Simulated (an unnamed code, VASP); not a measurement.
# AlCo in two plane-wave programs, part 2 of 2

One calculation is typed for both programs; each brings its own data sets. How far apart do they land? The structure shown is the end of the unnamed-code relaxation below.

VASP 6.6.1 and the unnamed code.

So far: Starting point; the unnamed code: relaxation, LDA; VASP: single point, LDA, pair 1; Side by side; VASP: single point, LDA, pair 2.

## 6. VASP: single point, LDA, pair 2 (continued)

Level of this step: LDA, no spin polarisation; plane waves and PAW (Al, Co) (VASP).

Numbers of over 12 decimals in the logs are rounded to 6 here.

From OUTCAR (step 6):

```text
  Total        0.0503740      0.0503740      0.4061894      0.0000000     -0.0000000      0.0000000
  in kB        3.7180558      3.7180558     29.9804452      0.0000000     -0.0000000      0.0000000
  external PRESSURE =      12.4721856 kB  Pullay stress =       0.0000000 kB

 POSITION                                       TOTAL-FORCE (eV/Angst)
 -----------------------------------------------------------------------------------
      0.00000      0.00000      0.00000         0.000000      0.000000      0.000000
      1.40085      1.40085      1.38270         0.000000      0.000000      0.000000
 -----------------------------------------------------------------------------------
    total drift:                                0.000000     -0.000000     -0.000000

  FREE ENERGIE OF THE ION-ELECTRON SYSTEM (eV)
  ---------------------------------------------------
  free  energy   TOTEN  =       -13.7062762047 eV

  energy  without entropy=      -13.7075842824  energy(sigma->0) =      -13.70671223

[... 1 part as in an earlier step ...]

[... 2 further parts left out ...]
[key lines of the parts left out:]
E-fermi :  11.1900
```

The run ends at a pressure of 1.25 GPa.

## 7. Comparison

What differs besides the data sets and the points named for the pairs above, as far as they apply: the data sets hold 20 valence electrons in the unnamed code (on its PAW soft_1 files) and 12 in VASP. Total energies have different zeros and are not compared.

Both answers:

```
      quantity  unnamed  VASP  difference
pressure (GPa)    0.89  1.25       -0.36
```

## 8. The unnamed code: relaxation, LDA

This run makes the geometry at which the two programs are then compared. The cell compared in this pair holds 21.61 Å³, against 21.71 Å³ for the pair before.

The structure compared here is the end of the unnamed-code relaxation.

Contents of input.yaml:

```yaml
crystal:
  lattice:
    - [2.8016990744, 0.0, 0.0]
    - [0.0, 2.8016990744, 0.0]
    - [0.0, 0.0, 2.7374675271]
  atoms:
    - { symbol: Al, position: [0.0, 0.0, 0.0] }
    - { symbol: Co, position: [0.5, 0.5, 0.5] }
kpoints:
  mp_grid: { grid: [16, 16, 16] }
hamiltonian:
  xc: lda
  pseudopotentials: { kind: paw, paw: { folder: soft_1 }, xc_functional: pbe }
scf:
  occupations: { method: methfessel_paxton, width: 0.2 }
output:
  forces: true
  stress: true
  eigenvalues: true
relax:
  adjacent_minimum: "off"
  f_tol: 0.001
  max_steps: 60
  cell: { stress_tol: 0.01, fix: [c, angles] }
```

Launch:

```console
$ dft run input.yaml --threads 4 --pin off --max-ram 10240MiB --backend cpu --events-out ev --progress --plain --runs-dir out
```

The log of the run:

```text
[...]
Crystal: 2 atoms, lattice volume = 21.488 Å³
Basis set: ecut = 420 eV, 437 PW (Γ)
Bands: 14, of which v1, the nominal top of the filled ones, is band 10 counted from 1 (9 counted from 0)
Symmetry: 16 space group operations
[...]
k-points: 405 of 4096
[...]
k-point 404: bands = [... 6 lower, 11.1050, 15.0514, 15.1601, 17.7069, 17.7069, 17.8153, 20.0136, 20.9314]
--- Relaxed structure (3 steps of the walk, 3 accepted, 1 SCFs on fresh bases) ---
[...]
cell:  # Å, volume = 21.6123 Å³
    - [2.809803, 0, 0]
    - [0, 2.809803, 0]
    - [0, 0, 2.7374675271]
  atoms:
    - { symbol: Al, position: [0, 0, 0] }
    - { symbol: Co, position: [0.5, 0.5, 0.5] }
[key lines of the parts left out:]
SCF converged after 5 iterations
Free energy (F): -5576.993632 eV
Fermi energy:    15.342558 eV
P = ⅓ Tr σ = 1.9208 GPa (19.208 kbar)
```

The job ended after 5.8 s (4 threads of Arm Neoverse V2, shared host; peak memory 0.42 GiB).

## 9. VASP: single point, LDA, pair 3

The same cell, functional (in two slightly different forms), mesh and smearing now go to VASP, with its own data sets.

Contents of INCAR:

```
SYSTEM = AlCo
PREC = Accurate
ENCUT = 600
EDIFF = 1E-06
NELM = 120
ISMEAR = 1
SIGMA = 0.2
LREAL = .FALSE.
ALGO = Normal
GGA = CA
NBANDS = 12
LASPH = .TRUE.
LORBIT = 11
LWAVE = .FALSE.
LCHARG = .FALSE.
ISIF = 2
GGA_COMPAT = .FALSE.
KPAR = 2
```

Contents of POSCAR:

```
AlCo
1.0
    2.8098034000      0.0000000000      0.0000000000
    0.0000000000      2.8098034000      0.0000000000
    0.0000000000      0.0000000000      2.7374675271
Al Co
1 1
Direct
    0.0000000000      0.0000000000      0.0000000000
    0.5000000000      0.5000000000      0.5000000000
```

Contents of KPOINTS:

```
Automatic mesh
0
Gamma
16 16 16
0 0 0
```

The projector-augmented-wave data sets are Al and Co (LDA family, release 64).

Launch:

```console
$ mpirun -np 2 vasp_std
```

The log of the run:

```text
[... set-up lines as in an earlier step ...]
 entering main loop
       N       E                     dE             d eps       ncg     rms          rms(c)
DAV:   1     0.396022650272E+02    0.39602E+02   -0.59758E+03  9900   0.122E+03
DAV:   2    -0.135508854006E+02   -0.53153E+02   -0.48917E+02  9936   0.194E+02
DAV:   3    -0.153395199808E+02   -0.17886E+01   -0.17733E+01 11776   0.421E+01
DAV:   4    -0.153658040124E+02   -0.26284E-01   -0.26275E-01 10932   0.456E+00
[...]
DAV:  11    -0.137003316750E+02    0.15661E-04   -0.14776E-05 12388   0.322E-02    0.904E-03
DAV:  12    -0.137003306396E+02    0.10354E-05   -0.14514E-06  8068   0.121E-02    0.644E-03
DAV:  13    -0.137003305987E+02    0.40935E-07   -0.23151E-07  5652   0.486E-03
   1 F= -.13700331E+02 E0= -.13700444E+02  d E =0.340332E-03
```

From OUTCAR (step 9):

```text
  Total        0.0507036      0.0507036      0.8241876      0.0000000     -0.0000000      0.0000000
  in kB        3.7587954      3.7587954     61.0992437      0.0000000     -0.0000000      0.0000000
  external PRESSURE =      22.8722782 kB  Pullay stress =       0.0000000 kB

 POSITION                                       TOTAL-FORCE (eV/Angst)
 -----------------------------------------------------------------------------------
      0.00000      0.00000      0.00000         0.000000      0.000000      0.000000
      1.40490      1.40490      1.36873         0.000000      0.000000      0.000000
 -----------------------------------------------------------------------------------
    total drift:                                0.000000     -0.000000     -0.000000

  FREE ENERGIE OF THE ION-ELECTRON SYSTEM (eV)
  ---------------------------------------------------
  free  energy   TOTEN  =       -13.7003305987 eV

  energy  without entropy=      -13.7006709306  energy(sigma->0) =      -13.70044404

[... 1 part as in an earlier step ...]

[... 2 further parts left out ...]
[key lines of the parts left out:]
E-fermi :  11.2393
```

The run ends at a pressure of 2.29 GPa.

## 10. Differences

What differs besides the data sets and the points named for the pairs above, as far as they apply: the data sets hold 20 valence electrons in the unnamed code (on its PAW soft_1 files) and 12 in VASP. Total energies have different zeros and are not compared.

Compared:

```
      quantity  unnamed  VASP  difference
pressure (GPa)    1.92  2.29       -0.37
```

## 11. Outcome

| Item | Value |
| --- | --- |
| difference in pressure (single point, LDA, pair 1) | -0.37 GPa |
| difference in pressure (single point, LDA, pair 2) | -0.36 GPa |
| difference in pressure (single point, LDA, pair 3) | -0.37 GPa |

What this shows: The difference in pressure is -0.37 GPa (single point, LDA, pair 1), within the 1 GPa picked in this series as the mark of a large difference. The data sets hold unlike numbers of valence electrons (20 in the unnamed code and 12 in VASP), so part of the differences may come from the potentials. 13 further pairs of this series are not shown here. Such differences can come from data sets, numerical settings and the points named under the comparisons, not from the functional's error against experiment.

[Lines on the potential files, build, host, timing and source positions are cut from VASP's logs without a mark.]

[Logs are printed without paths, hosts, clocks, repeated set-up lines and the standing remarks that a program may print on its own settings, such as how far it seeks lower states.]

[Hosts, paths, dates, database ids (printed as entryN), source tags and the programs' standing remarks are cut or masked in the printed files.]

[VASP runs that did not converge can be left out without a line of their own.]
